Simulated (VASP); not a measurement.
# Rb2Te (Fm-3m): band edges, masses and strain, part 9 of 9

Wanted: where the band edges of Rb2Te lie, how heavy the carriers are and how strain moves the gap. The start is a computed cell from the Materials Project.

VASP 6.6.1, plane waves and PAW; the level of theory is named at each step.

So far, least gap on mesh and path (eV): step 3 (bands on a dense mesh) 1.66; step 8 (bands on the mesh of the strain series) 1.66; step 10 (bands of the strained cell, strain hydrostatic -0.5 %) 1.68; step 12 (bands of the strained cell, strain hydrostatic 0.5 %) 1.64; step 16 (bands of the strained cell, strain along x 0.5 %) 1.65.

**19. Bands with HSE06**

This step: HSE06; plane waves and PAW (Rb_sv, Te) (VASP 6.6.1).

A quarter of screened exact exchange corrects much of the semilocal gap error; its cost forces a coarser mesh.

INCAR reads:

```
SYSTEM = Rb2Te
PREC = Accurate
ENCUT = 400
EDIFF = 1E-06
NELM = 100
ISMEAR = 0
SIGMA = 0.02
LREAL = .FALSE.
ALGO = Normal
LHFCALC = .TRUE.
AEXX = 0.25
GGA = PE
HFSCREEN = 0.2
LASPH = .TRUE.
NBANDS = 18
PRECFOCK = Fast
LORBIT = 11
LWAVE = .FALSE.
LCHARG = .FALSE.
KPAR = 4
ISIF = 2
```

POSCAR reads:

```
Rb2Te
1.0
    0.0000000000      4.2811040000      4.2811040000
    4.2811040000      0.0000000000      4.2811040000
    4.2811040000      4.2811040000      0.0000000000
Rb Te
2 1
Direct
    0.2500000000      0.2500000000      0.2500000000
    0.7500000000      0.7500000000      0.7500000000
    0.0000000000      0.0000000000      0.0000000000
```

KPOINTS reads:

```
Automatic mesh
0
Gamma
4 4 4
0 0 0
```

KPOINTS_OPT reads:

```
Line mode
8
Line-mode
Reciprocal
  0.00000000   0.00000000   0.00000000 GAMMA
  0.50000000   0.00000000   0.50000000 X

  0.50000000   0.00000000   0.50000000 X
  0.50000000   0.25000000   0.75000000 W

  0.50000000   0.25000000   0.75000000 W
  0.37500000   0.37500000   0.75000000 K

  0.37500000   0.37500000   0.75000000 K
  0.00000000   0.00000000   0.00000000 GAMMA

  0.00000000   0.00000000   0.00000000 GAMMA
  0.50000000   0.50000000   0.50000000 L

  0.50000000   0.50000000   0.50000000 L
  0.62500000   0.25000000   0.62500000 U

  0.62500000   0.25000000   0.62500000 U
  0.50000000   0.25000000   0.75000000 W

  0.50000000   0.25000000   0.75000000 W
  0.50000000   0.50000000   0.50000000 L

  0.50000000   0.50000000   0.50000000 L
  0.37500000   0.37500000   0.75000000 K

  0.62500000   0.25000000   0.62500000 U
  0.50000000   0.00000000   0.50000000 X
```

PAW data sets: Rb_sv and Te (LDA family, release 64).

The WAVECAR or CHGCAR of an earlier step is read.

On the command line:

```console
$ mpirun -np 4 vasp_std
```

Output:

```text
[banner, memory and clock lines left out]
running    4 mpi-ranks, on    1 nodes
 distrk:  each k-point on    1 cores,    4 groups
 distr:  one band on    1 cores,    1 groups

 POSCAR found type information on POSCAR RbTe
 POSCAR found :  2 types and       3 ions
 [... a notice as in an earlier step ...]

 LDA part: xc-table for (Slater+PW92), standard interpolation
 found WAVECAR, reading the header
 POSCAR, INCAR and KPOINTS ok, starting setup
 FFT: planning ... GRIDC
 FFT: planning ... GRID_SOFT
 FFT: planning ... GRID
 reading WAVECAR
 the WAVECAR file was read successfully
 initial charge from wavefunction
 entering main loop
       N       E                     dE             d eps       ncg     rms          rms(c)
DAV:   1    -0.932814049319E+01   -0.93281E+01   -0.11832E+00   290   0.689E+00    0.948E+00
DAV:   2    -0.933498261579E+01   -0.68421E-02   -0.30616E-02   414   0.845E-01    0.627E+00
DAV:   3    -0.933439762234E+01    0.58499E-03   -0.17115E-03   424   0.195E-01    0.368E+00
DAV:   4    -0.933424186060E+01    0.15576E-03   -0.58046E-04   426   0.112E-01    0.220E+00
DAV:   5    -0.933422537690E+01    0.16484E-04   -0.15074E-04   406   0.624E-02    0.131E+00
DAV:   6    -0.933423374551E+01   -0.83686E-05   -0.34745E-05   374   0.363E-02    0.780E-01
DAV:   7    -0.933424311259E+01   -0.93671E-05   -0.11534E-05   306   0.220E-02    0.461E-01
DAV:   8    -0.933425211760E+01   -0.90050E-05   -0.48951E-06   246   0.145E-02    0.273E-01
DAV:   9    -0.933425770988E+01   -0.55923E-05   -0.31291E-06   238   0.111E-02    0.159E-01
DAV:  10    -0.933426179887E+01   -0.40890E-05   -0.16275E-06   246   0.725E-03    0.935E-02
DAV:  11    -0.933426448665E+01   -0.26878E-05   -0.10055E-06   240   0.520E-03    0.549E-02
DAV:  12    -0.933426619902E+01   -0.17124E-05   -0.60382E-07   230   0.384E-03    0.323E-02
DAV:  13    -0.933426726476E+01   -0.10657E-05   -0.37772E-07   230   0.283E-03    0.191E-02
DAV:  14    -0.933426793678E+01   -0.67202E-06   -0.23323E-07   224   0.219E-03
   1 F= -.93342679E+01 E0= -.93342679E+01  d E =-.398800E-13
 Start KPOINTS_OPT (optional k-point list driver)
k-point batch [1-8\80]
       N       E                     dE             ncg
DAV:   1    -0.115258873810E+04   -0.32566E+04      288
DAV:   2    -0.215250018368E+04   -0.99991E+03      314
DAV:   3    -0.227338178104E+04   -0.12088E+03      464
DAV:   4    -0.227737187550E+04   -0.39901E+01      404
DAV:   5    -0.227750792271E+04   -0.13605E+00      488
DAV:   6    -0.227751023256E+04   -0.23099E-02      416
DAV:   7    -0.227751026597E+04   -0.33407E-04      476
DAV:   8    -0.227751026654E+04   -0.56992E-06      330
[...]
k-point batch [73-80\80]
       N       E                     dE             ncg
DAV:   1    -0.105785139386E+04   -0.53494E+04      288
DAV:   2    -0.213708042563E+04   -0.10792E+04      312
DAV:   3    -0.226979870029E+04   -0.13272E+03      448
DAV:   4    -0.227788541841E+04   -0.80867E+01      456
DAV:   5    -0.227811681257E+04   -0.23139E+00      432
DAV:   6    -0.227812495602E+04   -0.81434E-02      440
DAV:   7    -0.227812510529E+04   -0.14927E-03      408
DAV:   8    -0.227812510774E+04   -0.24507E-05      364
DAV:   9    -0.227812510781E+04   -0.70193E-07      316
```

Elapsed: 12 min, on 4 MPI ranks of Intel Xeon 6975P-C (Granite Rapids), shared host; peak memory 1.5 GiB; 40 min of CPU time.

OUTCAR, selected parts (step 19):

```text
   k-points           NKPTS =      8   k-points in BZ     NKDIM =     64   number of bands    NBANDS=     18

   NELECT =      24.0000    total number of electrons

  exchange ACFDT corr.  =         0.00000000  see jH, gK, PRB 81, 115126

 E-fermi :  -0.4951

 k-point     1 :       0.0000    0.0000    0.0000
  band No.  band energies     occupation
    ...
      8     -11.9004      2.00000
      9      -9.8772      2.00000
     10      -0.7823      2.00000
     11      -0.7823      2.00000
     12      -0.7823      2.00000
     13       2.0607      0.00000
     14       4.7232      0.00000
     15       4.7232      0.00000
     16       6.7408      0.00000
     17       6.7408      0.00000
    ...

  Total       -0.0702750     -0.0702750     -0.0702750      0.0000000     -0.0000000      0.0000000
  in kB       -0.7174874     -0.7174874     -0.7174874      0.0000000     -0.0000000      0.0000000
  external PRESSURE =      -0.7174874 kB  Pullay stress =       0.0000000 kB

 POSITION                                       TOTAL-FORCE (eV/Angst)
 -----------------------------------------------------------------------------------
      2.14055      2.14055      2.14055        -0.000000     -0.000000     -0.000000
      6.42166      6.42166      6.42166         0.000000      0.000000      0.000000
      0.00000      0.00000      0.00000        -0.000000      0.000000     -0.000000
 -----------------------------------------------------------------------------------
    total drift:                                0.000000      0.000000      0.000000

  FREE ENERGIE OF THE ION-ELECTRON SYSTEM (eV)
  ---------------------------------------------------
  free  energy   TOTEN  =        -9.3342679368 eV

  energy  without entropy=       -9.3342679368  energy(sigma->0) =       -9.33426794

[... 7 parts as in an earlier step ...]

[... 9 further parts left out ...]
```

The k-mesh is coarse for exact exchange; levels may shift by about 0.1 eV on a finer one.

This step gave:

```yaml
free_energy_toten: -9.334 eV
fermi_energy: -0.4951 eV
pressure: -0.07175 GPa
least_gap_on_mesh_and_path: 2.654 eV
least_direct_gap_on_mesh_and_path: 2.843 eV
valence_top_at_k: 0.5, 0, 0.5
```

The electronic bands at the labelled points (eV, zero at the valence-band top; v1 is the highest filled band, c1 the lowest empty one):

| point | v3 | v2 | v1 | c1 | c2 | c3 | c4 |
| --- | --- | --- | --- | --- | --- | --- | --- |
| Γ | -0.19 | -0.19 | -0.19 | 2.65 | 5.32 | 5.32 | 7.33 |
| 0.57 of the way | -0.61 | -0.07 | -0.07 | 4.02 | 4.90 | 5.65 | 5.84 |
| X | -0.76 | 0.00 | 0.00 | 3.76 | 4.86 | 6.40 | 6.59 |
| 0.43 of the way | -0.68 | -0.09 | 0.00 | 3.83 | 4.99 | 6.19 | 6.58 |
| W | -0.39 | -0.39 | -0.01 | 3.95 | 5.48 | 5.48 | 6.28 |
| 0.57 of the way | -0.53 | -0.25 | -0.01 | 3.95 | 5.19 | 5.87 | 6.31 |
| K | -0.56 | -0.21 | -0.02 | 3.96 | 5.11 | 6.09 | 6.32 |
| 0.43 of the way | -0.48 | -0.18 | -0.10 | 4.16 | 5.12 | 5.43 | 6.14 |
| Γ | -0.19 | -0.19 | -0.19 | 2.65 | 5.32 | 5.32 | 7.33 |
| 0.43 of the way | -0.40 | -0.14 | -0.14 | 3.39 | 5.37 | 5.37 | 6.43 |
| L | -0.59 | -0.07 | -0.07 | 4.62 | 4.93 | 5.57 | 5.57 |
| 0.57 of the way | -0.50 | -0.23 | -0.04 | 4.29 | 5.06 | 5.80 | 5.84 |
| U | -0.56 | -0.21 | -0.02 | 3.96 | 5.11 | 6.09 | 6.32 |
| 0.43 of the way | -0.53 | -0.25 | -0.01 | 3.95 | 5.19 | 5.87 | 6.31 |
| W | -0.39 | -0.39 | -0.01 | 3.95 | 5.48 | 5.48 | 6.28 |
| 0.43 of the way | -0.47 | -0.28 | -0.04 | 4.20 | 5.19 | 5.69 | 5.92 |
| L | -0.59 | -0.07 | -0.07 | 4.62 | 4.93 | 5.57 | 5.57 |
| 0.43 of the way | -0.53 | -0.18 | -0.06 | 4.47 | 4.91 | 5.72 | 5.80 |
| K | -0.56 | -0.21 | -0.02 | 3.96 | 5.11 | 6.09 | 6.32 |
| jump to U | -0.56 | -0.21 | -0.02 | 3.96 | 5.11 | 6.09 | 6.32 |
| 0.43 of the way | -0.69 | -0.08 | -0.01 | 3.83 | 4.96 | 6.34 | 6.43 |
| X | -0.76 | 0.00 | 0.00 | 3.76 | 4.86 | 6.40 | 6.59 |

Of the projections kept (Rb, Te), the largest for each band there; the rest of the weight can lie on other orbitals:

| point | v3 | v2 | v1 | c1 | c2 | c3 | c4 |
| --- | --- | --- | --- | --- | --- | --- | --- |
| Γ | Te 0.95 | Te 0.94 | Te 0.95 | Te 0.54 | Rb 0.89 | Rb 0.89 | Rb 0.63 |
| X | Te 0.93 | Te 0.92 | Te 0.92 | Rb 0.88 | Rb 0.86 | Rb 1.00 | Te 0.70 |
| W | Te 0.92 | Te 0.92 | Te 0.92 | Rb 0.80 | Rb 0.64 | Rb 0.64 | Rb 0.81 |
| K | Te 0.92 | Te 0.91 | Te 0.92 | Rb 0.79 | Rb 0.71 | Te 0.55 | Rb 0.83 |
| Γ | Te 0.95 | Te 0.94 | Te 0.95 | Te 0.54 | Rb 0.89 | Rb 0.89 | Rb 0.63 |
| L | Te 0.90 | Te 0.93 | Te 0.93 | Rb 0.64 | Te 0.62 | Rb 0.85 | Rb 0.85 |

The electronic bands as a text plot (rows in eV, shown from -0.8 to 5.5 only):

```
    5.4 |+++   +     ++     ++++++++++++         ++++
    5.1 |  +   +    +  +++++++          +    ++++          ++++
    4.9 |   +++ ++++                     ++++        ++++++    ++
    4.6 |                                +++          ++++
    4.4 |                  +            +   +        +    ++
    4.1 |    +++          + ++         +     ++    ++       ++
    3.8 |       ++++++++++            +        ++++           +++
    3.6 |   +                 +
    3.3 |                      +     +
    3.0 |  +                        +
    2.8 |++                     ++++
    2.5 |
    2.3 |
    2.0 |
    1.7 |
    1.5 |
    1.2 |
    0.9 |
    0.7 |
    0.4 |
    0.2 |
   -0.1 |********************************************************
   -0.4 | ***        ***  ********  ***      ** *****       **
   -0.6 |    ********  ***             ****** ***    ******* ****
         Γ       X    W  K        Γ      L     U  W     L   K|U X
```

At this level the gap is 2.65 eV.

**20. Results**

- gap, LDA: 1.66 eV
- gap with spin-orbit coupling: 1.48 eV
- gap, HSE06 without spin-orbit coupling: 2.65 eV
- electron masses, over the table's valid entries, with spin-orbit coupling: 0.28 to 0.28 electron masses
- hole masses, over the table's valid entries, with spin-orbit coupling: 1.6 to 4.5 electron masses
- mean electronic dielectric constant: 3.57

In words: In this Fm-3m structure the LDA gap is 1.66 eV and indirect; the smallest direct gap is 1.87 eV. Spin-orbit coupling changes the gap by -186 meV on the same mesh. HSE06, on a coarser mesh, gives 2.65 eV, 0.99 eV more. The masses of the two step lengths differ by up to 1 %, so the edges with valid masses are near parabolic there; other directions were not tested. The strain series leaves spin-orbit coupling out, which changes how the degenerate or nearly degenerate top splits under uniaxial strain, so those slopes would differ with it. Stretching all axes by 0.5 % moves the gap by -22 meV. Where a small direct gap sets a mass, a semilocal functional that makes the gap too small makes the mass too light; phonons, excitons and temperature are left out.

[Lines on the potential files, build, host, timing and source positions are cut from VASP's logs without a mark.]

[Logs are printed without paths, hosts, clocks, repeated set-up lines and the standing remarks that a program may print on its own settings, such as how far it seeks lower states.]

[Hosts, paths, dates, database ids (printed as entryN), source tags and the programs' standing remarks are cut or masked in the printed files.]

[In band tables of VASP the shares of atoms and orbitals are scaled to a sum of 1 inside the atoms' spheres.]

[Gaps and slopes under strain along one axis are those of the sampled path and mesh points; where strain splits equal valleys, another of them can be the edge.]
